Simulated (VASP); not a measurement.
# Pa (I4/mmm) in VASP: notebook

The runs below take Pa through single point, with PBE, LDA.

Program: VASP 6.6.1. These are calculated values, not measurements. Logs are shortened: lines on timing, memory, paths and dates and some standing lists are left out, and cuts for length are marked.

## 1. Starting point

Symmetry: I4/mmm, No. 139, tetragonal system. The conventional cell has a = 3.925 Å, b = 3.925 Å, c = 3.238 Å, α = 90.00°, β = 90.00°, γ = 90.00°. Pa (site symmetry 4/mmm) has 10 Pa at 3.21 to 3.24 Å as nearest neighbours.

## 2. Single point, PBE

INCAR

```
SYSTEM = Pa
PREC     = Accurate       ! precision mode
ENCUT    = 500            ! plane-wave cutoff, eV
EDIFF    = 1E-6           ! SCF threshold, eV
ISMEAR   = 0              ! smearing method
SIGMA    = 0.1            ! smearing width, eV
LREAL    = .False.        ! projectors in reciprocal space
LASPH    = .True.         ! aspherical terms in the spheres
NELM     = 80             ! most SCF steps
ALGO     = Normal         ! electronic algorithm
ISIF     = 2              ! what is computed and relaxed
LWAVE    = .False.        ! write WAVECAR
LCHARG   = .False.        ! write CHGCAR
GGA      = PE             ! functional
NBANDS   = 12             ! bands
```

KPOINTS

```
regular mesh
0
Gamma
  11 11 11
  0 0 0
```

POSCAR

```
Pa
3.2131
   -0.610780865831      0.610780865831      0.503874762690
    0.610780865831     -0.610780865831      0.503874762690
    0.610780865831      0.610780865831     -0.503874762690
Pa
1
Direct
    0.0000000000      0.0000000000      0.0000000000
```

Potentials or basis: VASP PAW PBE potentials, release 64 (Pa).

Run with:

```
cat potpaw_PBE.64/Pa/POTCAR > POTCAR
mpirun -np 1 vasp_std > vasp.out
```

OUTCAR:

```text
SYSTEM = Pa
   PREC = Accurate
   ENCUT = 500
   EDIFF = 1E-6
   ISMEAR = 0
   LREAL = .False.
   LASPH = .True.
   NELM = 80
   ISIF = 2
   GGA = PE

 ion  position               nearest neighbor table
   1  0.000  0.000  0.000-

  LATTYP: Found a body centered tetragonal cell.
 ALAT       =     3.9250000000
 C/A-ratio  =     0.8249681529

  Lattice vectors:

 A1 = (  -1.9625000000,   1.9625000000,   1.6190000000)
 A2 = (   1.9625000000,  -1.9625000000,   1.6190000000)
 A3 = (   1.9625000000,   1.9625000000,  -1.6190000000)

Analysis of symmetry for initial positions (statically):
=====================================================================
 Subroutine PRICEL returns:
 Original cell was already a primitive cell.

 Routine SETGRP: Setting up the symmetry group for a
 body centered tetragonal supercell.

 Subroutine GETGRP returns: Found 16 space group operations
 (whereof 16 operations were pure point group operations)
 out of a pool of 16 trial point group operations.

The static configuration has the point symmetry D_4h.

Analysis of symmetry for dynamics (positions and initial velocities):
=====================================================================
 Subroutine PRICEL returns:
 Original cell was already a primitive cell.

 Routine SETGRP: Setting up the symmetry group for a
 body centered tetragonal supercell.

 Subroutine GETGRP returns: Found 16 space group operations
 (whereof 16 operations were pure point group operations)
 out of a pool of 16 trial point group operations.

The dynamic configuration has the point symmetry D_4h.

 Subroutine INISYM returns: Found 16 space group operations
 (whereof 16 operations are pure point group operations),
 and found     1 'primitive' translations

----------------------------------------------------------------------------------------

                                     Primitive cell

  volume of cell :      24.9417

  direct lattice vectors                    reciprocal lattice vectors
    -1.962500000  1.962500000  1.619000000     0.000000000  0.254777070  0.308832613
     1.962500000 -1.962500000  1.619000000     0.254777070  0.000000000  0.308832613
     1.962500000  1.962500000 -1.619000000     0.254777070  0.254777070  0.000000000

  length of vectors
     3.213094070  3.213094070  3.213094070     0.400361010  0.400361010  0.360309188

  position of ions in fractional coordinates (direct lattice)
     0.000000000  0.000000000  0.000000000

  ion indices of the primitive-cell ions
   primitive index   ion index
                 1           1

----------------------------------------------------------------------------------------

 KPOINTS: regular mesh

Automatic generation of k-mesh.
 Grid dimensions read from file:
 generate k-points for:   11   11   11

 Generating k-lattice:

  Cartesian coordinates                     Fractional coordinates (reciprocal lattice)
     0.000000000  0.023161552  0.028075692     0.090909091  0.000000000  0.000000000
     0.023161552  0.000000000  0.028075692     0.000000000  0.090909091  0.000000000
     0.023161552  0.023161552  0.000000000     0.000000000  0.000000000  0.090909091

  Length of vectors
     0.036396455  0.036396455  0.032755381

  Shift w.r.t. Gamma in fractional coordinates (k-lattice)
     0.000000000  0.000000000  0.000000000

 Subroutine IBZKPT returns following result:
 ===========================================

 Found    126 irreducible k-points:

 Following reciprocal coordinates:
            Coordinates               Weight
  0.000000  0.000000  0.000000      1.000000
  0.090909  0.000000 -0.000000      8.000000
  0.181818  0.000000 -0.000000      8.000000
  0.272727  0.000000 -0.000000      8.000000
  0.363636  0.000000 -0.000000      8.000000
  0.454545  0.000000 -0.000000      8.000000
[... 42 lines left out ...]
 -0.090909  0.181818  0.090909      8.000000
  0.272727  0.272727  0.090909      8.000000
 [... further k-points ...]
   k-points           NKPTS =    126   k-points in BZ     NKDIM =    126   number of bands    NBANDS=     12
   number of dos      NEDOS =    301   number of ions     NIONS =      1
   total plane-waves  NPLWV =  13824
   dimension x,y,z NGX =    24 NGY =   24 NGZ =   24
   dimension x,y,z NGXF=    48 NGYF=   48 NGZF=   48
   ions per type =               1
   NGX,Y,Z   is equivalent  to a cutoff of  12.42, 12.42, 12.42 a.u.
   NGXF,Y,Z  is equivalent  to a cutoff of  24.84, 24.84, 24.84 a.u.
 SYSTEM =  Pa
   PREC   = accura    normal or accurate (medium, high low for compatibility)
   ISTART =      0    job   : 0-new  1-cont  2-samecut
   ICHARG =      2    charge: 1-file 2-atom 10-const
   ISPIN  =      1    spin polarized calculation?
   LNONCOLLINEAR =      F non collinear calculations
   LSORBIT =      F    spin-orbit coupling
   LASPH  =      T    aspherical Exc in radial PAW
   ENCUT  =  500.0 eV  36.75 Ry    6.06 a.u.   5.86  5.86  5.86*2*pi/ulx,y,z
   NELM   =     80;   NELMIN=  2; NELMDL= -5     # of ELM steps
   EDIFF  = 0.1E-05   stopping-criterion for ELM
   LREAL  =      F    real-space projection
   EDIFFG = 0.1E-04   stopping-criterion for IOM
   NSW    =      0    number of steps for IOM
   IBRION =     -1    ionic relax: 0-MD 1-quasi-New 2-CG
   NFREE  =      0    steps in history (QN), initial steepest desc. (CG)
   ISIF   =      2    stress and relaxation
   ISYM   =      2    0-nonsym 1-usesym 2-fastsym
   POTIM  = 0.5000    time-step for ionic-motion
   TEBEG  =    0.0;   TEEND  =   0.0 temperature during run
   PSTRESS=    0.0 pullay stress
   NELECT =      13.0000    total number of electrons
   NUPDOWN=      -1.0000    fix difference up-down
   EMIN   =  10.00;   EMAX   =-10.00  energy-range for DOS
   EFERMI =   0.00;   METHOD = LEGACY
   ISMEAR =     0;   SIGMA  =   0.10  broadening in eV -4-tet -1-fermi 0-gaus
   EFERMI_NEDOS =   21; number of points for ismear=-14 and -15
   IALGO  =     38    algorithm
   IMIX   =      4    mixing-type and parameters
     AMIX     =   0.40;   BMIX     =  1.00
     AMIX_MAG =   1.60;   BMIX_MAG =  1.00
  volume/ion in A,a.u.               =      24.94       168.31
  Fermi-wavevector in a.u.,A,eV,Ry     =   1.317490  2.489695 23.616708  1.735779
  Thomas-Fermi vector in A             =   2.447527
   LORBIT       =      0    0 simple, 1 ext, 2 COOP (PROOUT), +10 PAW based schemes
   GGA     = PE    functional components
   LHFCALC =     F    Hartree Fock is set to
   AEXX    =    0.0000 exact exchange contribution
   IVDW    =     0    specifies the selected vdW correction
   LEPSILON=     F    determine dielectric tensor
   LRPA    =     F    only Hartree local field effects (RPA)
 non-spin polarized calculation
 Gauss-broadening in eV      SIGMA  =   0.10
  energy-cutoff  :      500.00
  volume of cell :       24.94
 maximum number of plane-waves:       646
   NGX = 11   NGY = 11   NGZ = 11

 number of electron      13.0000000 magnetization

 Free energy of the ion-electron system (eV)
  ---------------------------------------------------
  ext. energy  EPLUGINS =         0.00000000
  ---------------------------------------------------
  free energy    TOTEN  =        -9.40087440 eV

  energy without entropy =       -9.38861238  energy(sigma->0) =       -9.39474339

 E-fermi :  12.8143     XC(G=0): -12.1608

 val. band max:       12.8098081212   @ k =  -0.4545   0.4545   0.0909
 cond. band min:      12.8168808956   @ k =  -0.2727  -0.4545   0.2727
 fundamental gap:      0.0070727744
 Fermi energy:        12.8142585288

 k-point     1 :       0.0000    0.0000    0.0000
  band No.  band energies     occupation
      1     -29.2262      2.00000
      2      -3.8108      2.00000
      3      -3.8108      2.00000
      4      -3.3596      2.00000
      5       8.1423      2.00000
      6      12.4489      2.00000
      7      12.4489      2.00000
      8      12.6540      1.97654
      9      13.3997      0.00000
     10      14.6819      0.00000
     11      14.6819      0.00000
     12      15.5685      0.00000

 k-point     2 :       0.0909    0.0000   -0.0000
  band No.  band energies     occupation
      1     -29.1834      2.00000
      2      -4.0503      2.00000
      3      -3.9168      2.00000
      4      -3.5957      2.00000
      5       8.7323      2.00000
      6      12.2134      2.00000
      7      12.2799      2.00000
      8      12.8868      0.30468
      9      13.3337      0.00000
     10      14.5916      0.00000
     11      14.7017      0.00000
     12      14.8933      0.00000

 k-point     3 :       0.1818    0.0000   -0.0000
  band No.  band energies     occupation
      1     -29.0666      2.00000
      2      -4.9647      2.00000
      3      -4.1894      2.00000
      4      -3.8105      2.00000
      5       9.9059      2.00000
      6      11.8340      2.00000
      7      12.1433      2.00000
      8      13.1983      0.00000
      9      13.2130      0.00000
     10      14.3624      0.00000
     11      14.5554      0.00000
     12      14.7670      0.00000

 k-point     4 :       0.2727    0.0000   -0.0000
  band No.  band energies     occupation
      1     -28.9089      2.00000
      2      -6.0611      2.00000
      3      -4.5239      2.00000
      4      -3.9829      2.00000
      5      10.0577      2.00000
      6      11.4232      2.00000
      7      13.0764      0.00021
      8      13.1873      0.00000
      9      13.4463      0.00000
     10      14.0662      0.00000
     11      14.6229      0.00000
     12      14.8485      0.00000

 k-point     5 :       0.3636    0.0000   -0.0000
  band No.  band energies     occupation
      1     -28.7591      2.00000
      2      -6.9513      2.00000
      3      -4.8120      2.00000
      4      -4.1257      2.00000
      5       9.6082      2.00000
      6      11.0854      2.00000
      7      12.9718      0.02589
      8      13.6088      0.00000
      9      13.8419      0.00000
     10      14.2895      0.00000
     11      14.8457      0.00000
     12      14.8993      0.00000
[... 468 lines left out ...]
      1     -29.0196      2.00000
      2      -5.4764      2.00000
      3      -4.0900      2.00000
      4      -3.9443      2.00000
      5      10.4575      2.00000
      6      11.8384      2.00000
      7      11.9316      2.00000
      8      13.4078      0.00000
      9      13.5180      0.00000
     10      14.2538      0.00000
     11      14.5961      0.00000
     12      14.7265      0.00000

 k-point    38 :       0.1818    0.0909    0.0909
  band No.  band energies     occupation
      1     -28.8773      2.00000
      2      -6.2616      2.00000
      3      -4.5465      2.00000
      4      -4.1553      2.00000
      5      10.7625      2.00000
      6      11.6151      2.00000
      7      12.4550      2.00000
      8      13.3470      0.00000
      9      13.8555      0.00000
     10      14.0814      0.00000
     11      14.5757      0.00000
     12      14.8136      0.00000

 k-point    39 :       0.2727    0.0909    0.0909
  band No.  band energies     occupation
      1     -28.7427      2.00000
      2      -6.9070      2.00000
      3      -4.9330      2.00000
      4      -4.3714      2.00000
      5      10.3586      2.00000
      6      11.4158      2.00000
      7      13.1561      0.00000
      8      13.4365      0.00000
      9      13.8593      0.00000
     10      14.3938      0.00000
     11      14.6511      0.00000
     12      14.8977      0.00000

 k-point    40 :       0.3636    0.0909    0.0909
  band No.  band energies     occupation
      1     -28.6608      2.00000
      2      -7.2696      2.00000
      3      -5.1463      2.00000
      4      -4.5043      2.00000
      5      10.0875      2.00000
      6      11.3059      2.00000
      7      13.1426      0.00000
      8      13.6961      0.00000
      9      13.8171      0.00000
     10      14.6177      0.00000
     11      14.8134      0.00000
     12      14.9343      0.00000

 [... further k-points ...]
[... 5 lines left out ...]
  --------------------------------------------------------------------------------------
  -------------------------------------------------------------------------------------
  Total        0.0377966      0.0377966     -0.3644697      0.0000000      0.0000000      0.0000000
  in kB        2.4279367      2.4279367    -23.4123954      0.0000000      0.0000000      0.0000000
  external PRESSURE =      -6.1855073 kB  Pullay stress =       0.0000000 kB

 VOLUME and BASIS-vectors are now :
 -----------------------------------------------------------------------------
  energy-cutoff  :      500.00
  volume of cell :       24.94
      direct lattice vectors                 reciprocal lattice vectors
    -1.962500000  1.962500000  1.619000000     0.000000000  0.254777070  0.308832613
     1.962500000 -1.962500000  1.619000000     0.254777070  0.000000000  0.308832613
     1.962500000  1.962500000 -1.619000000     0.254777070  0.254777070  0.000000000

 POSITION                                       TOTAL-FORCE (eV/Angst)
 -----------------------------------------------------------------------------------
      0.00000      0.00000      0.00000        -0.000000      0.000000      0.000000
 -----------------------------------------------------------------------------------
    total drift:                                0.000000      0.000000     -0.000000

  FREE ENERGIE OF THE ION-ELECTRON SYSTEM (eV)
  ---------------------------------------------------
  free  energy   TOTEN  =        -9.4008743998 eV

  energy  without entropy=       -9.3886123752  energy(sigma->0) =       -9.39474339
```

Wall time 17 s (1 thread of Intel Xeon Platinum 8488C (Sapphire Rapids), shared host); peak memory 0.17 GiB.

Results:

- Free energy: -9.4009 eV
- Pressure: -0.6 GPa
- Band gap on the k mesh: none (metal or under the smearing width)

Caveat: spin-orbit coupling is left out, which moves the levels of the heavy elements.

## 3. Single point, PBE

run.py

```python
from ase.calculators.vasp import Vasp
from ase.dft.bandgap import bandgap
from ase.io import read

atoms = read('POSCAR')
calc = Vasp(
    directory='calc',
    xc='pbe',
    pp='PBE',
    setups='minimal',
    prec='Accurate',
    encut=500,
    ediff=1e-06,
    ismear=0,
    sigma=0.1,
    lreal=False,
    lasph=True,
    nelm=80,
    algo='Fast',
    isif=2,
    lwave=False,
    lcharg=False,
    kpts=[11, 11, 11],
    gamma=True,
    nbands=12,
)
atoms.calc = calc

print('energy (eV):', atoms.get_potential_energy())
print('free energy (eV):', atoms.get_potential_energy(force_consistent=True))
print('forces (eV/A):')
print(atoms.get_forces())
print('stress (eV/A^3, Voigt):', atoms.get_stress())
print('Fermi level (eV):', calc.get_fermi_level())
gap, top, bottom = bandgap(calc)
print('band gap (eV):', gap, 'from (spin, k, band)', top, 'to', bottom)
```

POSCAR

```
Pa
1.0
   -1.9625000000      1.9625000000      1.6190000000
    1.9625000000     -1.9625000000      1.6190000000
    1.9625000000      1.9625000000     -1.6190000000
Pa
1
Direct
    0.0000000000      0.0000000000      0.0000000000
```

Potentials or basis: VASP PAW PBE potentials, release 64 (Pa).

Run with:

```
python run.py
```

Run time: 42 s. Hardware: 1 thread of Intel Xeon Platinum 8488C (Sapphire Rapids), shared host; peak memory 0.18 GiB.

The run converged. Its results:

| Item | Value |
| --- | --- |
| Free energy | -9.4009 eV |
| Pressure | -0.6 GPa |
| Band gap on the k mesh | none (metal or under the smearing width) |

Stress tensor (GPa, compression positive):
```
 0.29  0.00  0.00
 0.00  0.29  0.00
 0.00  0.00 -2.29
```

Levels at points of the mesh, in eV from the Fermi level:
| k point | band 5 | band 6 | band 7 | band 8 | band 9 | band 10 |
| --- | --- | --- | --- | --- | --- | --- |
| (0.00, 0.00, 0.00) | -4.67 | -0.37 | -0.37 | -0.16 | 0.59 | 1.87 |

Caveat: spin-orbit coupling is left out, which moves the levels of the heavy elements.

[end of part 1 of 2]
